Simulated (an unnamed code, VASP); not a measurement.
# Cross-check of Ba12Cl5F19 (P-62m) between VASP and the unnamed code, part 2 of 2

Aim: how closely do two programs agree when they are given the same cell, functional and k mesh? The structure shown is the start of the unnamed-code relaxation below; VASP solves that cell, so the two are compared at the walk's first step.

VASP 6.6.1 and the unnamed code.

So far: Starting point; the unnamed code: relaxation, PBEsol.

## Step 3: VASP: single point, PBEsol, start cell

Level of this step: PBEsol; plane waves and PAW (Ba_sv, Cl, F) (VASP).

The same cell, functional, mesh and smearing now go to VASP, with its own data sets.

Lines of VASP's logs that name or quote its potential files are left out.

The input, INCAR:

```
SYSTEM = Ba12Cl5F19
PREC = Accurate
ENCUT = 520
EDIFF = 1E-06
NELM = 120
ISMEAR = -1
SIGMA = 0.01
LREAL = Auto
ALGO = Normal
GGA = PS
NBANDS = 172
LORBIT = 11
LWAVE = .FALSE.
LCHARG = .FALSE.
ISIF = 2
LASPH = .TRUE.
GGA_COMPAT = .FALSE.
EFERMI = MIDGAP
KPAR = 4
```

The input, POSCAR:

```
Ba12Cl5F19
1.0
   14.1482960000      0.0000000000      0.0000000000
   -7.0741480000     12.2527840000      0.0000000000
    0.0000000000      0.0000000000      4.2802720000
Ba Cl F
12 5 19
Direct
    0.1780022838      0.0000000000      0.0000000000
    0.8335541929      0.3090631484      0.5000000000
    0.9999999955      0.6267662108      0.0000000000
    0.4755089623      0.1664458461      0.5000000000
    0.8219976619      0.8219976782      0.0000000000
    0.3090631162      0.8335541539      0.5000000000
    0.1664458393      0.4755089945      0.5000000000
    0.6909368448      0.5244910055      0.5000000000
    0.9999999836      0.1780023218      0.0000000000
    0.5244910445      0.6909368516      0.5000000000
    0.6267662198      0.0000000000      0.0000000000
    0.3732337847      0.3732337892      0.0000000000
    0.9999999677      0.8113581371      0.5000000000
    0.1886418306      0.1886418629      0.5000000000
    0.8113582017      0.0000000000      0.5000000000
    0.6666666531      0.3333333061      0.0000000000
    0.3333333061      0.6666666123      0.0000000000
    0.1827852499      0.3755753794      0.0000000000
    0.5122049150      0.8744600411      0.5000000000
    0.8072098704      0.6244246206      0.0000000000
    0.4380967150      0.0000000000      0.0000000000
    0.0000000222      0.2798054711      0.5000000000
    0.5619033022      0.5619033193      0.0000000000
    0.8172147385      0.1927901447      0.0000000000
    0.3622551547      0.4877950187      0.5000000000
    0.7201945511      0.7201945289      0.5000000000
    0.9999999829      0.4380966807      0.0000000000
    0.8744601360      0.5122049813      0.5000000000
    0.3755753911      0.1827852348      0.0000000000
    0.1927901563      0.8172147652      0.0000000000
    0.6244245939      0.8072098553      0.0000000000
    0.6377448332      0.1255398773      0.5000000000
    0.2798054267      0.0000000000      0.5000000000
    0.4877950308      0.3622551414      0.5000000000
    0.1255398895      0.6377448586      0.5000000000
    0.0000000000      0.0000000000      0.0000000000
```

The input, KPOINTS:

```
Automatic mesh
0
Gamma
3 3 6
0 0 0
```

Potentials, in the order of the species: Ba_sv, Cl and F (PBE family, release 64).

The run is started by

```bash
mpirun -np 4 vasp_std
```

Numbers of over 12 decimals in the logs are rounded to 6 here.

The log of the run:

```text
[banner, memory and clock lines left out]
running    4 mpi-ranks, on    1 nodes
[...]
|                                                                             |
|               ----> ADVICE to this user running VASP <----                  |
|                                                                             |
|     You enforced a specific xc type in the INCAR file but a different       |
|     [... a line on the potential file left out ...]
|     I HOPE YOU KNOW WHAT YOU ARE DOING!                                     |
|                                                                             |

 LDA part: xc-table for (Slater+PW92), standard interpolation
 POSCAR, INCAR and KPOINTS ok, starting setup
[...]
entering main loop
       N       E                     dE             d eps       ncg     rms          rms(c)
DAV:   1     0.232824365479E+04    0.23282E+04   -0.14634E+05  4128   0.155E+03
DAV:   2    -0.119585419506E+02   -0.23402E+04   -0.22812E+04  5096   0.343E+02
DAV:   3    -0.208105812543E+03   -0.19615E+03   -0.19540E+03  4804   0.107E+02
DAV:   4    -0.217036237380E+03   -0.89304E+01   -0.89187E+01  5960   0.191E+01
[...]
DAV:  15    -0.202477496021E+03   -0.55444E-05   -0.57536E-05  5240   0.242E-02    0.857E-03
DAV:  16    -0.202477496714E+03   -0.69320E-06   -0.11148E-05  4456   0.979E-03    0.842E-03
DAV:  17    -0.202477495769E+03    0.94468E-06   -0.58940E-06  4088   0.824E-03
   1 F= -.20247750E+03 E0= -.20247750E+03  d E =0.000000E+00
```

From OUTCAR (step 3):

```text
  Total       -6.6287658     -6.6287661     -6.5057692      0.0000000     -0.0000000      0.0000000
  in kB      -14.3130759    -14.3130765    -14.0474972      0.0000000     -0.0000000      0.0000000
  external PRESSURE =     -14.2245499 kB  Pullay stress =       0.0000000 kB

 POSITION                                       TOTAL-FORCE (eV/Angst)
 -----------------------------------------------------------------------------------
      2.51843      0.00000      0.00000         0.003818      0.000000     -0.000000
      9.60701      3.78688      2.14014        -0.008465     -0.044741      0.000000
      9.71446      7.67963      0.00000         0.013444     -0.023285      0.000000
      5.55018      2.03942      2.14014        -0.034514      0.029702      0.000000
      5.81493     10.07176      0.00000        -0.001909     -0.003306     -0.000000
     -1.52397     10.21336      2.14014        -0.034514     -0.029702      0.000000
     -1.00890      5.82631      2.14014         0.042979     -0.015039      0.000000
      6.06525      6.42648      2.14014         0.042979      0.015039      0.000000
     12.88908      2.18102      0.00000        -0.001909      0.003306      0.000000
      2.53287      8.46590      2.14014        -0.008465      0.044741      0.000000
      8.86767      0.00000      0.00000        -0.026888      0.000000      0.000000
      2.64031      4.57315      0.00000         0.013444      0.023285      0.000000
      8.40863      9.94140      2.14014        -0.004610      0.007986      0.000000
      1.33448      2.31139      2.14014        -0.004610     -0.007986     -0.000000
[...]
-----------------------------------------------------------------------------------
    total drift:                                0.000367      0.002793     -0.000001

  FREE ENERGIE OF THE ION-ELECTRON SYSTEM (eV)
  ---------------------------------------------------
  free  energy   TOTEN  =      -202.4774957690 eV

  energy  without entropy=     -202.4774957690  energy(sigma->0) =     -202.47749577

[... 3 further parts left out ...]
[key lines of the parts left out:]
E-fermi :   2.1683
```

Harder data sets than Ba_sv exist (the GW ones), and pressures, volumes and forces can shift noticeably with them.

## Step 4: Comparison

Known differences besides the potentials themselves: the cutoff is 420 eV in the unnamed code and 520 eV in VASP (PREC = Accurate, projectors in real space); the unnamed code makes its cores anew for this functional, VASP keeps those of its PBE data sets. Total energies have different zeros and are not compared.

The largest component of a force difference here is 66 meV/Å.

## Step 5: Results

```
r.m.s. force difference (single point, PBEsol, start cell) : 24 meV/Å
```

The r.m.s. force difference is 24 meV/Å (single point, PBEsol, start cell), beyond the 12 meV/Å picked in this series as the mark of a large difference. What causes the difference of the single point, PBEsol, start cell pair stays open here. Such differences can come from data sets, numerical settings and the points named under the comparisons, not from the functional's error against experiment.

[Lines on the potential files, build, host, timing and source positions are cut from VASP's logs without a mark.]

[Logs are printed without paths, hosts, clocks, repeated set-up lines and the standing remarks that a program may print on its own settings, such as how far it seeks lower states.]

[Hosts, paths, dates, database ids (printed as entryN), source tags and the programs' standing remarks are cut or masked in the printed files.]

[VASP runs that did not converge can be left out without a line of their own.]
